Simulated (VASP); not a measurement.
# Ta3Sb (Pm-3n) in VASP: single point with PBE

Aim: the single point of Ta3Sb with PBE.

Program: VASP 6.6.1. These are calculated values, not measurements. Logs are shortened: lines on timing, memory, paths and dates and some standing lists are left out, and cuts for length are marked.

### 1 The crystal as given

It takes space group Pm-3n (No. 223, cubic). The conventional cell has a = 5.275 Å, b = 5.275 Å, c = 5.275 Å, α = 90.00°, β = 90.00°, γ = 90.00°. Ta (site symmetry -4m2) is surrounded by 2 Ta at 2.64 Å and 4 Sb at 2.95 Å. Around Sb (site symmetry m-3) lie 12 Ta at 2.95 Å.

The cell is a database's computed one.

### 2 Single point, PBE

File INCAR:

```
ALGO = Normal
EDIFF = 1E-6
ENCUT = 520
GGA = PE
ISIF = 2
ISMEAR = 0
LASPH = True
LCHARG = True
LELF = True
LREAL = False
LVHAR = True
LWAVE = False
NBANDS = 48
NELM = 100
PREC = Accurate
SIGMA = 0.1
```

File KPOINTS:

```
k-points
0
Gamma
  4 4 4
```

File POSCAR:

```
Ta3Sb
1.0
    5.2750980000      0.0000000000      0.0000000000
    0.0000000000      5.2750980000      0.0000000000
    0.0000000000      0.0000000000      5.2750980000
Ta Sb
6 2
Direct
    0.2500000000      0.0000000000      0.5000000000
    0.7500000000      0.0000000000      0.5000000000
    0.0000000000      0.5000000000      0.2500000000
    0.0000000000      0.5000000000      0.7500000000
    0.5000000000      0.7500000000      0.0000000000
    0.5000000000      0.2500000000      0.0000000000
    0.0000000000      0.0000000000      0.0000000000
    0.5000000000      0.5000000000      0.5000000000
```

Potentials or basis: VASP PAW PBE potentials, release 64 (Ta_pv, Sb).

On the command line:

```console
$ cat potpaw_PBE.64/Ta_pv/POTCAR potpaw_PBE.64/Sb/POTCAR > POTCAR
$ mpirun -np 1 vasp_std > vasp.out
```

OUTCAR:

```text
EDIFF = 1E-6
   ENCUT = 520
   GGA = PE
   ISIF = 2
   ISMEAR = 0
   LASPH = True
   LREAL = False
   NELM = 100
   PREC = Accurate

 ion  position               nearest neighbor table
   1  0.250  0.000  0.500-   2 2.64   2 2.64   8 2.95   7 2.95   8 2.95   7 2.95   3 3.23   4 3.23
                             4 3.23   3 3.23   6 3.23   5 3.23   6 3.23   5 3.23
   2  0.750  0.000  0.500-   1 2.64   1 2.64   8 2.95   7 2.95   8 2.95   7 2.95   3 3.23   4 3.23
                             4 3.23   3 3.23   6 3.23   5 3.23   6 3.23   5 3.23
   3  0.000  0.500  0.250-   4 2.64   4 2.64   8 2.95   7 2.95   7 2.95   8 2.95   1 3.23   5 3.23
                             1 3.23   2 3.23   6 3.23   5 3.23   6 3.23   2 3.23
   4  0.000  0.500  0.750-   3 2.64   3 2.64   8 2.95   7 2.95   7 2.95   8 2.95   1 3.23   5 3.23
                             1 3.23   2 3.23   6 3.23   5 3.23   6 3.23   2 3.23
   5  0.500  0.750  0.000-   6 2.64   6 2.64   8 2.95   8 2.95   7 2.95   7 2.95   3 3.23   3 3.23
                             4 3.23   4 3.23   1 3.23   1 3.23   2 3.23   2 3.23
   6  0.500  0.250  0.000-   5 2.64   5 2.64   8 2.95   8 2.95   7 2.95   7 2.95   3 3.23   3 3.23
                             4 3.23   4 3.23   1 3.23   1 3.23   2 3.23   2 3.23
   7  0.000  0.000  0.000-   1 2.95   2 2.95   3 2.95   4 2.95   5 2.95   6 2.95   1 2.95   2 2.95
                             3 2.95   4 2.95   5 2.95   6 2.95
   8  0.500  0.500  0.500-   1 2.95   2 2.95   3 2.95   4 2.95   5 2.95   6 2.95   5 2.95   6 2.95
                             1 2.95   2 2.95   3 2.95   4 2.95

  LATTYP: Found a simple cubic cell.
 ALAT       =     5.2750980000

  Lattice vectors:

 A1 = (   5.2750980000,   0.0000000000,   0.0000000000)
 A2 = (   0.0000000000,   5.2750980000,   0.0000000000)
 A3 = (   0.0000000000,   0.0000000000,   5.2750980000)

Analysis of symmetry for initial positions (statically):
=====================================================================
 Subroutine PRICEL returns:
 Original cell was already a primitive cell.

 Routine SETGRP: Setting up the symmetry group for a
 simple cubic supercell.

 Subroutine GETGRP returns: Found 48 space group operations
 (whereof 24 operations were pure point group operations)
 out of a pool of 48 trial point group operations.

The static configuration has the point symmetry T_h .
 The point group associated with its full space group is O_h .

Analysis of symmetry for dynamics (positions and initial velocities):
=====================================================================
 Subroutine PRICEL returns:
 Original cell was already a primitive cell.

 Routine SETGRP: Setting up the symmetry group for a
 simple cubic supercell.

 Subroutine GETGRP returns: Found 48 space group operations
 (whereof 24 operations were pure point group operations)
 out of a pool of 48 trial point group operations.

The dynamic configuration has the point symmetry T_h .
 The point group associated with its full space group is O_h .

 Subroutine INISYM returns: Found 48 space group operations
 (whereof 24 operations are pure point group operations),
 and found     1 'primitive' translations

----------------------------------------------------------------------------------------

                                     Primitive cell

  volume of cell :     146.7884

  direct lattice vectors                    reciprocal lattice vectors
     5.275098000  0.000000000  0.000000000     0.189569938  0.000000000  0.000000000
     0.000000000  5.275098000  0.000000000     0.000000000  0.189569938  0.000000000
     0.000000000  0.000000000  5.275098000     0.000000000  0.000000000  0.189569938

  length of vectors
     5.275098000  5.275098000  5.275098000     0.189569938  0.189569938  0.189569938

  position of ions in fractional coordinates (direct lattice)
     0.250000000  0.000000000  0.500000000
     0.750000000  0.000000000  0.500000000
     0.000000000  0.500000000  0.250000000
     0.000000000  0.500000000  0.750000000
     0.500000000  0.750000000  0.000000000
     0.500000000  0.250000000  0.000000000
     0.000000000  0.000000000  0.000000000
     0.500000000  0.500000000  0.500000000

  ion indices of the primitive-cell ions
   primitive index   ion index
                 1           1
                 2           2
                 3           3
                 4           4
                 5           5
                 6           6
                 7           7
                 8           8

----------------------------------------------------------------------------------------

 KPOINTS: k-points

Automatic generation of k-mesh.
 Grid dimensions read from file:
 generate k-points for:    4    4    4

 Generating k-lattice:

  Cartesian coordinates                     Fractional coordinates (reciprocal lattice)
     0.047392484  0.000000000  0.000000000     0.250000000  0.000000000  0.000000000
     0.000000000  0.047392484  0.000000000     0.000000000  0.250000000  0.000000000
     0.000000000  0.000000000  0.047392484     0.000000000  0.000000000  0.250000000

  Length of vectors
     0.047392484  0.047392484  0.047392484

  Shift w.r.t. Gamma in fractional coordinates (k-lattice)
     0.000000000  0.000000000  0.000000000

 Subroutine IBZKPT returns following result:
 ===========================================

 Found     10 irreducible k-points:

 Following reciprocal coordinates:
            Coordinates               Weight
  0.000000  0.000000  0.000000      1.000000
  0.250000  0.000000  0.000000      6.000000
  0.500000  0.000000  0.000000      3.000000
  0.250000  0.250000  0.000000     12.000000
  0.500000  0.250000  0.000000     12.000000
  0.500000  0.500000  0.000000      3.000000
  0.250000  0.250000  0.250000      8.000000
  0.500000  0.250000  0.250000     12.000000
  0.500000  0.500000  0.250000      6.000000
  0.500000  0.500000  0.500000      1.000000
   k-points           NKPTS =     10   k-points in BZ     NKDIM =     10   number of bands    NBANDS=     48
   number of dos      NEDOS =    301   number of ions     NIONS =      8
   total plane-waves  NPLWV =  64000
   dimension x,y,z NGX =    40 NGY =   40 NGZ =   40
   dimension x,y,z NGXF=    80 NGYF=   80 NGZF=   80
   ions per type =               6   2
   NGX,Y,Z   is equivalent  to a cutoff of  12.61, 12.61, 12.61 a.u.
   NGXF,Y,Z  is equivalent  to a cutoff of  25.21, 25.21, 25.21 a.u.
 SYSTEM =  unknown system
   PREC   = accura    normal or accurate (medium, high low for compatibility)
   ISTART =      0    job   : 0-new  1-cont  2-samecut
   ICHARG =      2    charge: 1-file 2-atom 10-const
   ISPIN  =      1    spin polarized calculation?
   LNONCOLLINEAR =      F non collinear calculations
   LSORBIT =      F    spin-orbit coupling
   LASPH  =      T    aspherical Exc in radial PAW
   ENCUT  =  520.0 eV  38.22 Ry    6.18 a.u.   9.81  9.81  9.81*2*pi/ulx,y,z
   NELM   =    100;   NELMIN=  2; NELMDL= -5     # of ELM steps
   EDIFF  = 0.1E-05   stopping-criterion for ELM
   LREAL  =      F    real-space projection
   EDIFFG = 0.1E-04   stopping-criterion for IOM
   NSW    =      0    number of steps for IOM
   IBRION =     -1    ionic relax: 0-MD 1-quasi-New 2-CG
   NFREE  =      0    steps in history (QN), initial steepest desc. (CG)
   ISIF   =      2    stress and relaxation
   ISYM   =      2    0-nonsym 1-usesym 2-fastsym
   POTIM  = 0.5000    time-step for ionic-motion
   TEBEG  =    0.0;   TEEND  =   0.0 temperature during run
   PSTRESS=    0.0 pullay stress
   NELECT =      76.0000    total number of electrons
   NUPDOWN=      -1.0000    fix difference up-down
   EMIN   =  10.00;   EMAX   =-10.00  energy-range for DOS
   EFERMI =   0.00;   METHOD = LEGACY
   ISMEAR =     0;   SIGMA  =   0.10  broadening in eV -4-tet -1-fermi 0-gaus
   EFERMI_NEDOS =   21; number of points for ismear=-14 and -15
   IALGO  =     38    algorithm
   IMIX   =      4    mixing-type and parameters
     AMIX     =   0.40;   BMIX     =  1.00
     AMIX_MAG =   1.60;   BMIX_MAG =  1.00
  volume/ion in A,a.u.               =      18.35       123.82
  Fermi-wavevector in a.u.,A,eV,Ry     =   1.314565  2.484168 23.511982  1.728082
  Thomas-Fermi vector in A             =   2.444809
   LORBIT       =      0    0 simple, 1 ext, 2 COOP (PROOUT), +10 PAW based schemes
   GGA     = PE    functional components
   LHFCALC =     F    Hartree Fock is set to
   AEXX    =    0.0000 exact exchange contribution
   IVDW    =     0    specifies the selected vdW correction
   LEPSILON=     F    determine dielectric tensor
   LRPA    =     F    only Hartree local field effects (RPA)
 non-spin polarized calculation
 Gauss-broadening in eV      SIGMA  =   0.10
  energy-cutoff  :      520.00
  volume of cell :      146.79
 maximum number of plane-waves:      3977
 NGX is ok and might be reduce to    40
   NGX = 19   NGY = 19   NGZ = 19

 number of electron      75.9999984 magnetization

 Free energy of the ion-electron system (eV)
  ---------------------------------------------------
  ext. energy  EPLUGINS =         0.00000000
  ---------------------------------------------------
  free energy    TOTEN  =       -79.92155168 eV

  energy without entropy =      -79.91292549  energy(sigma->0) =      -79.91723858

 E-fermi :   7.8203     XC(G=0): -12.3830

 val. band max:        7.7903433558   @ k =   0.5000   0.5000   0.2500
 cond. band min:       7.8870043407   @ k =   0.5000   0.5000   0.0000
 fundamental gap:      0.0966609849
 Fermi energy:         7.8203494248

 k-point     1 :       0.0000    0.0000    0.0000
  band No.  band energies     occupation
      1     -27.0924      2.00000
      2     -27.0924      2.00000
      3     -26.9712      2.00000
      4     -26.5380      2.00000
      5     -26.5380      2.00000
      6     -26.5380      2.00000
[... 40 lines left out ...]
     47      12.0789      0.00000
     48      12.0799      0.00000

 k-point     2 :       0.2500    0.0000    0.0000
  band No.  band energies     occupation
      1     -27.0862      2.00000
      2     -27.0453      2.00000
      3     -26.8247      2.00000
      4     -26.5310      2.00000
      5     -26.5310      2.00000
      6     -26.4844      2.00000
[... 40 lines left out ...]
     47      11.3487      0.00000
     48      11.3684      0.00000

 k-point     3 :       0.5000    0.0000    0.0000
  band No.  band energies     occupation
      1     -27.0667      2.00000
      2     -27.0667      2.00000
      3     -26.5247      2.00000
      4     -26.5247      2.00000
      5     -26.3694      2.00000
      6     -26.3694      2.00000
[... 40 lines left out ...]
     47      10.9123      0.00000
     48      10.9123      0.00000

 k-point     4 :       0.2500    0.2500    0.0000
  band No.  band energies     occupation
      1     -27.0688      2.00000
      2     -26.8838      2.00000
      3     -26.8064      2.00000
      4     -26.5124      2.00000
      5     -26.4860      2.00000
      6     -26.4764      2.00000
[... 40 lines left out ...]
     47      11.0537      0.00000
     48      11.1770      0.00000

 k-point     5 :       0.5000    0.2500    0.0000
  band No.  band energies     occupation
      1     -27.0690      2.00000
      2     -26.8576      2.00000
      3     -26.5015      2.00000
      4     -26.4914      2.00000
      5     -26.4055      2.00000
      6     -26.3522      2.00000
[... 40 lines left out ...]
     47      10.7712      0.00000
     48      11.3415      0.00000

 k-point     6 :       0.5000    0.5000    0.0000
  band No.  band energies     occupation
      1     -27.0713      2.00000
      2     -26.4744      2.00000
      3     -26.4744      2.00000
      4     -26.4342      2.00000
      5     -26.3480      2.00000
      6     -26.3410      2.00000
[... 40 lines left out ...]
     47      10.4978      0.00000
     48      10.8393      0.00000

 k-point     7 :       0.2500    0.2500    0.2500
  band No.  band energies     occupation
      1     -26.8776      2.00000
      2     -26.8776      2.00000
      3     -26.8063      2.00000
      4     -26.4846      2.00000
      5     -26.4573      2.00000
      6     -26.4573      2.00000
[... 40 lines left out ...]
     47      10.7405      0.00000
     48      11.0288      0.00000

 k-point     8 :       0.5000    0.2500    0.2500
  band No.  band energies     occupation
      1     -26.8599      2.00000
      2     -26.8599      2.00000
      3     -26.4782      2.00000
      4     -26.4782      2.00000
      5     -26.4026      2.00000
      6     -26.4026      2.00000
[... 40 lines left out ...]
     47      10.7116      0.00000
     48      10.7116      0.00000

 k-point     9 :       0.5000    0.5000    0.2500
  band No.  band energies     occupation
      1     -26.8621      2.00000
      2     -26.4743      2.00000
      3     -26.4743      2.00000
      4     -26.4192      2.00000
      5     -26.3802      2.00000
      6     -26.3802      2.00000
[... 40 lines left out ...]
     47      10.5022      0.00000
     48      11.1764      0.00000

 k-point    10 :       0.5000    0.5000    0.5000
  band No.  band energies     occupation
      1     -26.4806      2.00000
      2     -26.4806      2.00000
      3     -26.3854      2.00000
      4     -26.3854      2.00000
      5     -26.3854      2.00000
      6     -26.3854      2.00000
[... 40 lines left out ...]
     47      10.5974      0.00000
     48      10.5974      0.00000

------------------------ aborting loop because EDIFF is reached ----------------------------------------

  FORCE on cell =-STRESS in cart. coord.  units (eV):
  Direction    XX          YY          ZZ          XY          YZ          ZX
  --------------------------------------------------------------------------------------
  -------------------------------------------------------------------------------------
  Total        2.3281204      2.3281204      2.3281204     -0.0000000     -0.0000000     -0.0000000
  in kB       25.4111559     25.4111559     25.4111559     -0.0000000     -0.0000000     -0.0000000
  external PRESSURE =      25.4111559 kB  Pullay stress =       0.0000000 kB

 VOLUME and BASIS-vectors are now :
 -----------------------------------------------------------------------------
  energy-cutoff  :      520.00
  volume of cell :      146.79
      direct lattice vectors                 reciprocal lattice vectors
     5.275098000  0.000000000  0.000000000     0.189569938  0.000000000  0.000000000
     0.000000000  5.275098000  0.000000000     0.000000000  0.189569938  0.000000000
     0.000000000  0.000000000  5.275098000     0.000000000  0.000000000  0.189569938

 POSITION                                       TOTAL-FORCE (eV/Angst)
 -----------------------------------------------------------------------------------
      1.31877      0.00000      2.63755        -0.000000     -0.000000     -0.000000
      3.95632      0.00000      2.63755         0.000000      0.000000     -0.000000
      0.00000      2.63755      1.31877         0.000000      0.000000      0.000000
      0.00000      2.63755      3.95632         0.000000      0.000000      0.000000
      2.63755      3.95632      0.00000        -0.000000      0.000000     -0.000000
      2.63755      1.31877      0.00000         0.000000      0.000000      0.000000
      0.00000      0.00000      0.00000         0.000000      0.000000      0.000000
      2.63755      2.63755      2.63755         0.000000      0.000000      0.000000
 -----------------------------------------------------------------------------------
    total drift:                               -0.000000     -0.000000      0.000000

  FREE ENERGIE OF THE ION-ELECTRON SYSTEM (eV)
  ---------------------------------------------------
  free  energy   TOTEN  =       -79.9215516787 eV

  energy  without entropy=      -79.9129254893  energy(sigma->0) =      -79.91723858
```

Wall time 70 s (1 thread of Intel Xeon Platinum 8559C (Emerald Rapids), shared host); peak memory 0.26 GiB.

Results:

```
Free energy            : -79.9216 eV
Pressure               : 2.5 GPa
Band gap on the k mesh : none (metal or under the smearing width)
```
